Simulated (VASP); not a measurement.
# TaTc (Pm-3m) in VASP: settings compared

TaTc is run at these levels: PBEsol+D3(BJ), PBEsol, BLYP+D3(BJ); tasks: single point, relaxation of cell and atoms.

All numbers are computed with VASP 6.6.1; they aren't measurements. Logs are shortened: lines on timing, memory, paths and dates and some standing lists are left out, and cuts for length are marked.

## (1) The cell of the first run

Symmetry: Pm-3m, No. 221, cubic system. The conventional cell has a = 3.124 Å, b = 3.124 Å, c = 3.124 Å, α = 90.00°, β = 90.00°, γ = 90.00°. Ta (site symmetry m-3m) has 8 Tc at 2.71 Å and 6 Ta at 3.12 Å within 3.6 Å. Tc (site symmetry m-3m) has 8 Ta at 2.71 Å and 6 Tc at 3.12 Å within 3.6 Å.

## (2) Single point, PBEsol+D3(BJ)

INCAR reads:

```
SYSTEM = TaTc
PREC = Accurate ; ENCUT = 520
EDIFF = 1E-6 ; ISMEAR = 0
SIGMA = 0.05 ; LREAL = .FALSE.
LASPH = .TRUE. ; NELM = 100
ALGO = Normal ; ISIF = 2
LWAVE = .FALSE. ; LCHARG = .FALSE.
GGA = PS ; IVDW = 12
NBANDS = 19
```

KPOINTS reads:

```
Automatic mesh
0
G
  9 9 9
  0 0 0
```

POSCAR reads:

```
TaTc
1.0
    3.1242702487      0.0000000000      0.0000000000
    0.0000000000      3.1242702487      0.0000000000
    0.0000000000      0.0000000000      3.1242702487
Ta Tc
1 1
Direct
    0.0000000000      0.0000000000      0.0000000000
    0.5000000000      0.5000000000      0.5000000000
```

Potentials or basis: VASP PAW PBE potentials, release 64 (Ta_pv, Tc_pv).

Command:

```bash
> cat potpaw_PBE.64/Ta_pv/POTCAR potpaw_PBE.64/Tc_pv/POTCAR > POTCAR
> mpirun -np 1 vasp_std > vasp.out
```

OUTCAR:

```text
SYSTEM = TaTc
   PREC = Accurate
   ENCUT = 520
   EDIFF = 1E-6
   ISMEAR = 0
   LREAL = .FALSE.
   LASPH = .TRUE.
   NELM = 100
   ISIF = 2
   GGA = PS
   IVDW = 12
 IVDW          = 12

 ion  position               nearest neighbor table
   1  0.000  0.000  0.000-   2 2.71   2 2.71   2 2.71   2 2.71   2 2.71   2 2.71   2 2.71   2 2.71

   2  0.500  0.500  0.500-   1 2.71   1 2.71   1 2.71   1 2.71   1 2.71   1 2.71   1 2.71   1 2.71

  LATTYP: Found a simple cubic cell.
 ALAT       =     3.1242702487

  Lattice vectors:

 A1 = (   3.1242702487,   0.0000000000,   0.0000000000)
 A2 = (   0.0000000000,   3.1242702487,   0.0000000000)
 A3 = (   0.0000000000,   0.0000000000,   3.1242702487)

Analysis of symmetry for initial positions (statically):
=====================================================================
 Subroutine PRICEL returns:
 Original cell was already a primitive cell.

 Routine SETGRP: Setting up the symmetry group for a
 simple cubic supercell.

 Subroutine GETGRP returns: Found 48 space group operations
 (whereof 48 operations were pure point group operations)
 out of a pool of 48 trial point group operations.

The static configuration has the point symmetry O_h .

Analysis of symmetry for dynamics (positions and initial velocities):
=====================================================================
 Subroutine PRICEL returns:
 Original cell was already a primitive cell.

 Routine SETGRP: Setting up the symmetry group for a
 simple cubic supercell.

 Subroutine GETGRP returns: Found 48 space group operations
 (whereof 48 operations were pure point group operations)
 out of a pool of 48 trial point group operations.

The dynamic configuration has the point symmetry O_h .

 Subroutine INISYM returns: Found 48 space group operations
 (whereof 48 operations are pure point group operations),
 and found     1 'primitive' translations

----------------------------------------------------------------------------------------

                                     Primitive cell

  volume of cell :      30.4962

  direct lattice vectors                    reciprocal lattice vectors
     3.124270249  0.000000000  0.000000000     0.320074744  0.000000000  0.000000000
     0.000000000  3.124270249  0.000000000     0.000000000  0.320074744  0.000000000
     0.000000000  0.000000000  3.124270249     0.000000000  0.000000000  0.320074744

  length of vectors
     3.124270249  3.124270249  3.124270249     0.320074744  0.320074744  0.320074744

  position of ions in fractional coordinates (direct lattice)
     0.000000000  0.000000000  0.000000000
     0.500000000  0.500000000  0.500000000

  ion indices of the primitive-cell ions
   primitive index   ion index
                 1           1
                 2           2

----------------------------------------------------------------------------------------

 KPOINTS: Automatic mesh

Automatic generation of k-mesh.
 Grid dimensions read from file:
 generate k-points for:    9    9    9

 Generating k-lattice:

  Cartesian coordinates                     Fractional coordinates (reciprocal lattice)
     0.035563860  0.000000000  0.000000000     0.111111111  0.000000000  0.000000000
     0.000000000  0.035563860  0.000000000     0.000000000  0.111111111  0.000000000
     0.000000000  0.000000000  0.035563860     0.000000000  0.000000000  0.111111111

  Length of vectors
     0.035563860  0.035563860  0.035563860

  Shift w.r.t. Gamma in fractional coordinates (k-lattice)
     0.000000000  0.000000000  0.000000000

 Subroutine IBZKPT returns following result:
 ===========================================

 Found     35 irreducible k-points:

 Following reciprocal coordinates:
            Coordinates               Weight
  0.000000  0.000000  0.000000      1.000000
  0.111111  0.000000  0.000000      6.000000
  0.222222  0.000000  0.000000      6.000000
  0.333333  0.000000  0.000000      6.000000
  0.444444  0.000000  0.000000      6.000000
  0.111111  0.111111  0.000000     12.000000
[... 16 lines left out ...]
[... 49 lines left out ...]
      1     -28.9848      2.00000
      2     -28.9596      2.00000
      3     -28.9596      2.00000
      4     -24.4851      2.00000
      5     -24.4364      2.00000
      6     -24.4364      2.00000
[... 11 lines left out ...]
     18      18.0913      0.00000
     19      20.2246      0.00000

 k-point     3 :       0.2222    0.0000    0.0000
  band No.  band energies     occupation
      1     -29.0306      2.00000
      2     -28.9422      2.00000
      3     -28.9422      2.00000
      4     -24.6185      2.00000
      5     -24.4484      2.00000
      6     -24.4484      2.00000
[... 11 lines left out ...]
     18      16.4571      0.00000
     19      22.7030      0.00000

 k-point     4 :       0.3333    0.0000    0.0000
  band No.  band energies     occupation
      1     -29.0821      2.00000
      2     -28.9222      2.00000
      3     -28.9222      2.00000
      4     -24.7671      2.00000
      5     -24.4623      2.00000
      6     -24.4623      2.00000
[... 11 lines left out ...]
     18      15.2156      0.00000
     19      23.4954      0.00000

 k-point     5 :       0.4444    0.0000    0.0000
  band No.  band energies     occupation
      1     -29.1152      2.00000
      2     -28.9091      2.00000
      3     -28.9091      2.00000
      4     -24.8624      2.00000
      5     -24.4714      2.00000
      6     -24.4714      2.00000
[... 11 lines left out ...]
     18      14.9921      0.00000
     19      23.4934      0.00000
[... 334 lines left out ...]
      2     -29.0178      2.00000
      3     -28.9377      2.00000
      4     -24.7158      2.00000
      5     -24.5701      2.00000
      6     -24.4884      2.00000
[... 11 lines left out ...]
     18      17.8016      0.00000
     19      21.5248      0.00000

 k-point    22 :       0.4444    0.2222    0.1111
  band No.  band energies     occupation
      1     -29.1432      2.00000
      2     -29.0233      2.00000
      3     -28.9277      2.00000
      4     -24.7790      2.00000
      5     -24.5739      2.00000
      6     -24.4843      2.00000
[... 11 lines left out ...]
     18      16.1332      0.00000
     19      22.2951      0.00000

 k-point    23 :       0.3333    0.3333    0.1111
  band No.  band energies     occupation
      1     -29.1248      2.00000
      2     -29.0882      2.00000
      3     -28.9261      2.00000
      4     -24.7031      2.00000
      5     -24.6393      2.00000
      6     -24.4853      2.00000
[... 11 lines left out ...]
     18      17.8815      0.00000
     19      20.8484      0.00000

 k-point    24 :       0.4444    0.3333    0.1111
  band No.  band energies     occupation
      1     -29.1607      2.00000
      2     -29.1126      2.00000
      3     -28.9180      2.00000
      4     -24.7318      2.00000
      5     -24.6490      2.00000
      6     -24.4810      2.00000
[... 11 lines left out ...]
     18      16.6966      0.00000
     19      21.0685      0.00000

 [... further k-points ...]

------------------------ aborting loop because EDIFF is reached ----------------------------------------

 Edisp (eV)   -1.42604

 E8    (eV) :    -1.0263

  FORCE on cell =-STRESS in cart. coord.  units (eV):
  Direction    XX          YY          ZZ          XY          YZ          ZX
  --------------------------------------------------------------------------------------
  -------------------------------------------------------------------------------------
  Total       0.00880     0.00880     0.00880    -0.00000     0.00000    -0.00000
  in kB       0.46223     0.46223     0.46223    -0.00000     0.00000    -0.00000
  external pressure =        0.46 kB  Pullay stress =        0.00 kB

 VOLUME and BASIS-vectors are now :
 -----------------------------------------------------------------------------
  energy-cutoff  :      520.00
  volume of cell :       30.50
      direct lattice vectors                 reciprocal lattice vectors
     3.124270249  0.000000000  0.000000000     0.320074744  0.000000000  0.000000000
     0.000000000  3.124270249  0.000000000     0.000000000  0.320074744  0.000000000
     0.000000000  0.000000000  3.124270249     0.000000000  0.000000000  0.320074744

 POSITION                                       TOTAL-FORCE (eV/Angst)
 -----------------------------------------------------------------------------------
      0.00000      0.00000      0.00000         0.000000      0.000000      0.000000
      1.56214      1.56214      1.56214         0.000000      0.000000      0.000000
 -----------------------------------------------------------------------------------
    total drift:                                0.000000      0.000000     -0.000000

  FREE ENERGIE OF THE ION-ELECTRON SYSTEM (eV)
  ---------------------------------------------------
  free  energy   TOTEN  =       -26.1802314875 eV

  energy  without entropy=      -26.1788306598  energy(sigma->0) =      -26.17953107
```

Run time: 33 s. Hardware: 1 thread of AMD EPYC 7R13, shared host; peak memory 0.13 GiB.

What came out:

| Item | Value |
| --- | --- |
| Free energy | -26.1802 eV |
| Pressure | 0.0 GPa |
| Band gap on the k mesh | zero (band 12 reaches 10.57 eV, above the bottom of band 13 at 9.30 eV) |
| Dispersion energy per atom | -0.713 eV |

Caveat: the PAW data sets were made with another functional, which shifts forces and pressure a little; spin-orbit coupling is left out, which moves the levels of the heavy elements; pairwise dispersion overbinds metals, which lowers pressure and volume.

## (3) Relaxation of cell and atoms, PBEsol

This run uses another cell than the first one, of 15.96 Å³/atom, 1.047 times its volume.

INCAR reads:

```
SYSTEM = TaTc
PREC = Accurate
ENCUT = 600
EDIFF = 1E-7
ISMEAR = 0
SIGMA = 0.05
LREAL = .False.
LASPH = .True.
NELM = 100
ALGO = Normal
ISIF = 3
LWAVE = .False.
LCHARG = .False.
GGA = PS
IBRION = 2
NSW = 100
EDIFFG = -0.01
```

KPOINTS reads:

```
Automatic mesh
0
Gamma
  9 9 9
  0 0 0
```

POSCAR reads:

```
TaTc
1.0
    3.1720000000      0.0000000000      0.0000000000
    0.0000000000      3.1720000000      0.0000000000
    0.0000000000      0.0000000000      3.1720000000
Ta Tc
1 1
Direct
    0.0000000000      0.0000000000      0.0000000000
    0.5000000000      0.5000000000      0.5000000000
```

Potentials or basis: VASP PAW PBE potentials, release 64 (Ta_pv, Tc_pv).

Command:

```bash
> cat potpaw_PBE.64/Ta_pv/POTCAR potpaw_PBE.64/Tc_pv/POTCAR > POTCAR
> mpirun -np 1 vasp_std > vasp.out
```

It took 2.1 min on 1 thread of AMD EPYC 7R13, shared host; peak memory 0.15 GiB.

Results (log left out):

```
Free energy                            : -24.7745 eV
Relaxed volume                         : 15.66 Å³/atom
Relaxed cell                           : a = 3.152 Å, b = 3.152 Å, c = 3.152 Å, α = 90.00°, β = 90.00°, γ = 90.00°
Space group after relaxing (to 0.05 Å) : Pm-3m (No. 221)
Energy gained by relaxing              : 4.9 meV/atom
Ionic steps                            : 3
Pressure after relaxing                : -0.1 GPa
Band gap on the k mesh                 : zero (band 12 reaches 10.15 eV, above the bottom of band 13 at 8.98 eV)
```

Step by step:
| step | energy change (eV) | largest force (eV/Å) | pressure (GPa) | volume (Å³) |
| --- | --- | --- | --- | --- |
| 1 | 0.0000 | 0.0000 | -5.10 | 31.92 |
| 2 | 0.0760 | 0.0000 | 17.24 | 29.62 |
| 3 | -0.0098 | 0.0000 | -0.07 | 31.32 |

Final structure:
```
Ta Tc
1.0
     3.15210    0.00000    0.00000
     0.00000    3.15210    0.00000
     0.00000    0.00000    3.15210
Ta Tc
1 1
Cartesian
  0.0000 0.0000 0.0000
  1.5760 1.5760 1.5760
```

Levels at points of the mesh, in eV from the Fermi level:
| k point | band 8 | band 9 | band 10 | band 11 | band 12 | band 13 | band 14 | band 15 | band 16 |
| --- | --- | --- | --- | --- | --- | --- | --- | --- | --- |
| (0.00, 0.00, 0.00) | -5.50 | -5.50 | -1.35 | -1.35 | -1.35 | 2.06 | 2.06 | 5.14 | 5.14 |

Caveat: the PAW data sets were made with another functional, which shifts forces and pressure a little; spin-orbit coupling is left out, which moves the levels of the heavy elements.

## (4) Relaxation of cell and atoms, BLYP+D3(BJ)

This run uses another cell than the first one, of 15.96 Å³/atom, 1.047 times its volume.

INCAR reads:

```
PREC     = Accurate       # precision mode
ENCUT    = 600            # plane-wave cutoff, eV
EDIFF    = 1E-7           # SCF threshold, eV
ISMEAR   = 0              # smearing method
SIGMA    = 0.05           # smearing width, eV
LREAL    = False          # projectors in reciprocal space
LASPH    = True           # aspherical terms in the spheres
NELM     = 60             # most SCF steps
ALGO     = Normal         # electronic algorithm
ISIF     = 3              # what is computed and relaxed
LWAVE    = False          # write WAVECAR
LCHARG   = False          # write CHGCAR
GGA      = B5             # functional
ALDAX    = 1.0          
AGGAX    = 1.0          
AGGAC    = 1.0          
ALDAC    = 0.0          
IVDW     = 12             # dispersion correction
VDW_S6   = 1.0          
VDW_S8   = 2.6996       
VDW_A1   = 0.4298       
VDW_A2   = 4.2359       
IBRION   = 2              # ionic algorithm
NSW      = 100            # ionic steps
EDIFFG   = -0.01          # ionic threshold
```

KPOINTS reads:

```
regular mesh
0
Gamma
  9 9 9
```

POSCAR is that of step 3.

Command:

```bash
> cat potpaw_PBE.64/Ta_pv/POTCAR potpaw_PBE.64/Tc_pv/POTCAR > POTCAR
> mpirun -np 1 vasp_std > vasp.out
```

Run time: 2.8 min. Hardware: 1 thread of AMD EPYC 7R13, shared host; peak memory 0.16 GiB.

The run converged. Its results:

* Free energy: -23.2898 eV
* Relaxed volume: 15.74 Å³/atom
* Relaxed cell: a = 3.158 Å, b = 3.158 Å, c = 3.158 Å, α = 90.00°, β = 90.00°, γ = 90.00°
* Space group after relaxing (to 0.05 Å): Pm-3m (No. 221)
* Energy gained by relaxing: 2.6 meV/atom
* Ionic steps: 3
* Pressure after relaxing: -0.1 GPa
* Band gap on the k mesh: zero (band 12 reaches 10.95 eV, above the bottom of band 13 at 9.56 eV)
* Dispersion energy per atom: -1.602 eV

Step by step:
| step | energy change (eV) | largest force (eV/Å) | pressure (GPa) | volume (Å³) |
| --- | --- | --- | --- | --- |
| 1 | 0.0000 | 0.0000 | -3.69 | 31.92 |
| 2 | 0.0390 | 0.0000 | 11.95 | 30.25 |
| 3 | -0.0052 | 0.0000 | -0.07 | 31.48 |

Final structure:
```
Ta Tc
1.0
     3.15757    0.00000    0.00000
     0.00000    3.15757    0.00000
     0.00000    0.00000    3.15757
Ta Tc
1 1
Direct
  0.00000 0.00000 0.00000
  0.50000 0.50000 0.50000
```

Levels at points of the mesh, in eV from the Fermi level:
| k point | band 8 | band 9 | band 10 | band 11 | band 12 | band 13 | band 14 | band 15 | band 16 |
| --- | --- | --- | --- | --- | --- | --- | --- | --- | --- |
| (0.00, 0.00, 0.00) | -5.43 | -5.43 | -1.45 | -1.45 | -1.45 | 1.98 | 1.98 | 4.94 | 4.94 |

Caveat: the PAW data sets were made with another functional, which shifts forces and pressure a little; spin-orbit coupling is left out, which moves the levels of the heavy elements; pairwise dispersion overbinds metals, which lowers pressure and volume.

## (5) Relaxation of cell and atoms, PBEsol+D3(BJ)

This run uses another cell than the first one, of 15.96 Å³/atom, 1.047 times its volume.

INCAR reads:

```
SYSTEM = TaTc
ALGO     = Normal         ! electronic algorithm
EDIFF    = 1E-6           ! SCF threshold, eV
EDIFFG   = -0.01          ! ionic threshold
ENCUT    = 600            ! plane-wave cutoff, eV
GGA      = PS             ! functional
IBRION   = 2              ! ionic algorithm
ISIF     = 3              ! what is computed and relaxed
ISMEAR   = 0              ! smearing method
IVDW     = 12             ! dispersion correction
LASPH    = .True.         ! aspherical terms in the spheres
LCHARG   = .False.        ! write CHGCAR
LREAL    = .False.        ! projectors in reciprocal space
LWAVE    = .False.        ! write WAVECAR
NELM     = 80             ! most SCF steps
NSW      = 100            ! ionic steps
PREC     = Accurate       ! precision mode
SIGMA    = 0.05           ! smearing width, eV
```

KPOINTS reads:

```
k-points
0
Gamma
  9 9 9
  0 0 0
```

POSCAR is that of step 4.

Command:

```bash
> cat potpaw_PBE.64/Ta_pv/POTCAR potpaw_PBE.64/Tc_pv/POTCAR > POTCAR
> mpirun -np 1 vasp_std > vasp.out
```

Wall time 3.1 min (1 thread of AMD EPYC 7R13, shared host); peak memory 0.17 GiB.

It converged, with:

```
Free energy                            : -26.1816 eV
Relaxed volume                         : 15.25 Å³/atom
Relaxed cell                           : a = 3.125 Å, b = 3.125 Å, c = 3.125 Å, α = 90.00°, β = 90.00°, γ = 90.00°
Space group after relaxing (to 0.05 Å) : Pm-3m (No. 221)
Energy gained by relaxing              : 27.3 meV/atom
Ionic steps                            : 7
Pressure after relaxing                : 0.0 GPa
Band gap on the k mesh                 : zero (band 12 reaches 10.56 eV, above the bottom of band 13 at 9.29 eV)
Dispersion energy per atom             : -0.713 eV
```

Step by step:
| step | energy change (eV) | largest force (eV/Å) | pressure (GPa) | volume (Å³) |
| --- | --- | --- | --- | --- |
| 1 | 0.0000 | 0.0000 | -11.98 | 31.92 |
| 2 | 0.4973 | 0.0000 | 52.10 | 26.72 |
| 3 | -0.0544 | 0.0000 | -0.87 | 30.60 |
| 4 | -0.0546 | 0.0000 | -0.13 | 30.52 |
| 5 | -0.0546 | 0.0000 | 0.12 | 30.49 |
| 6 | -0.0546 | 0.0000 | -0.27 | 30.54 |
| 7 | -0.0546 | 0.0000 | 0.01 | 30.51 |

Final structure:
```xyz
2
Lattice="3.1246 0.0000 0.0000 0.0000 3.1246 0.0000 0.0000 0.0000 3.1246" Properties=species:S:1:pos:R:3 pbc="T T T"
Ta    0.0000    0.0000    0.0000
Tc    1.5623    1.5623    1.5623
```

Levels at points of the mesh, in eV from the Fermi level:
```tsv
k point	band 8	band 9	band 10	band 11	band 12	band 13	band 14	band 15	band 16
(0.00, 0.00, 0.00)	-5.72	-5.72	-1.41	-1.41	-1.41	2.11	2.11	5.32	5.32
```

Caveat: the PAW data sets were made with another functional, which shifts forces and pressure a little; spin-orbit coupling is left out, which moves the levels of the heavy elements; pairwise dispersion overbinds metals, which lowers pressure and volume.

## (6) The runs side by side

```tsv
task	level	cell	cutoff (eV)	gap on the mesh (eV)	pressure (GPa)	relaxed volume (Å³/atom)
single point	PBEsol+D3(BJ)	a = 3.124 Å, 2 atoms	520	none	0.0	-
relaxation of cell and atoms	PBEsol	relaxed from a = 3.172 Å, 2 atoms	600	none	-0.1	15.66
relaxation of cell and atoms	BLYP+D3(BJ)	relaxed from a = 3.172 Å, 2 atoms	600	none	-0.1	15.74
relaxation of cell and atoms	PBEsol+D3(BJ)	relaxed from a = 3.172 Å, 2 atoms	600	none	0.0	15.25
```

Alike in all rows: potentials or basis VASP PAW PBE potentials, release 64 (Ta_pv, Tc_pv); no spin polarisation; k mesh 9 × 9 × 9; smearing gaussian 0.05 eV.

Caveats: the PAW data sets were made with another functional, which shifts forces and pressure a little; spin-orbit coupling is left out, which moves the levels of the heavy elements; pairwise dispersion overbinds metals, which lowers pressure and volume (some runs).

Total energies depend on the potentials used, so only differences within one code and one set of settings carry meaning.
